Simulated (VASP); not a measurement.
Write the native input for VASP 6.6.1 that does the following.

- Task: relaxation of cell and atoms
- Functional: PBEsol
- Potentials or basis: VASP PAW PBE potentials, release 64 (V_sv, W_sv)
- Cutoff: 600 eV
- k mesh: 8 × 8 × 6
- Occupations: gaussian, width 0.1 eV
- Spin: no spin polarisation
- Dipole correction: no
- Further INCAR settings: ALGO = Normal; EDIFF = 1e-07; IBRION = 2; EDIFFG = -0.05; NSW = 80; ISIF = 3

The structure of VW lies in POSCAR:

```
VW
1.0
    1.5461735940     -2.2175975909      0.0000000000
    1.5461735940      2.2175975909      0.0000000000
    0.0000000000      0.0000000000      4.3561317765
V W
1 1
Direct
    0.0000000000      0.0000000000      0.0000000000
    0.5000000000      0.5000000000      0.5000000000
```

The cell comes from a database or a generator and needn't be the stable form of this composition.

The cell isn't the ideal one: Ti -> V on all its sites, in the parent's cell.

One way to write it, as run:

INCAR

```
SYSTEM = VW
PREC = Accurate ; ENCUT = 600
EDIFF = 1E-7 ; ISMEAR = 0
SIGMA = 0.1 ; LREAL = .FALSE.
LASPH = .TRUE. ; NELM = 100
ALGO = Normal ; ISIF = 3
LWAVE = .FALSE. ; LCHARG = .FALSE.
GGA = PS ; IBRION = 2
NSW = 80 ; EDIFFG = -0.05
```

KPOINTS

```
regular mesh
0
G
  8 8 6
  0 0 0
```

Potentials or basis: VASP PAW PBE potentials, release 64 (V_sv, W_sv).

Run with:

```console
$ cat potpaw_PBE.64/V_sv/POTCAR potpaw_PBE.64/W_sv/POTCAR > POTCAR
$ mpirun -np 1 vasp_std > vasp.out
```

It gave:

```yaml
Relaxed_volume: 14.35 Å³/atom
Relaxed_cell: a = 2.686 Å, b = 2.686 Å, c = 4.254 Å, α = 90.00°, β = 90.00°, γ = 110.73°
Space_group_after_relaxing_to_0.05_Å: Cmmm (No. 65)
Energy_gained_by_relaxing: 18.3 meV/atom
Ionic_steps: 7
Pressure_after_relaxing: 0.2 GPa
Band_gap_on_the_k_mesh: none (metal or under the smearing width)
```

Caveat: the PAW data sets were made with another functional, which shifts forces and pressure a little.

Run time: 2.5 min on 1 thread of AMD EPYC 9R45 (Zen 5), on a shared host, peak memory 0.18 GiB.
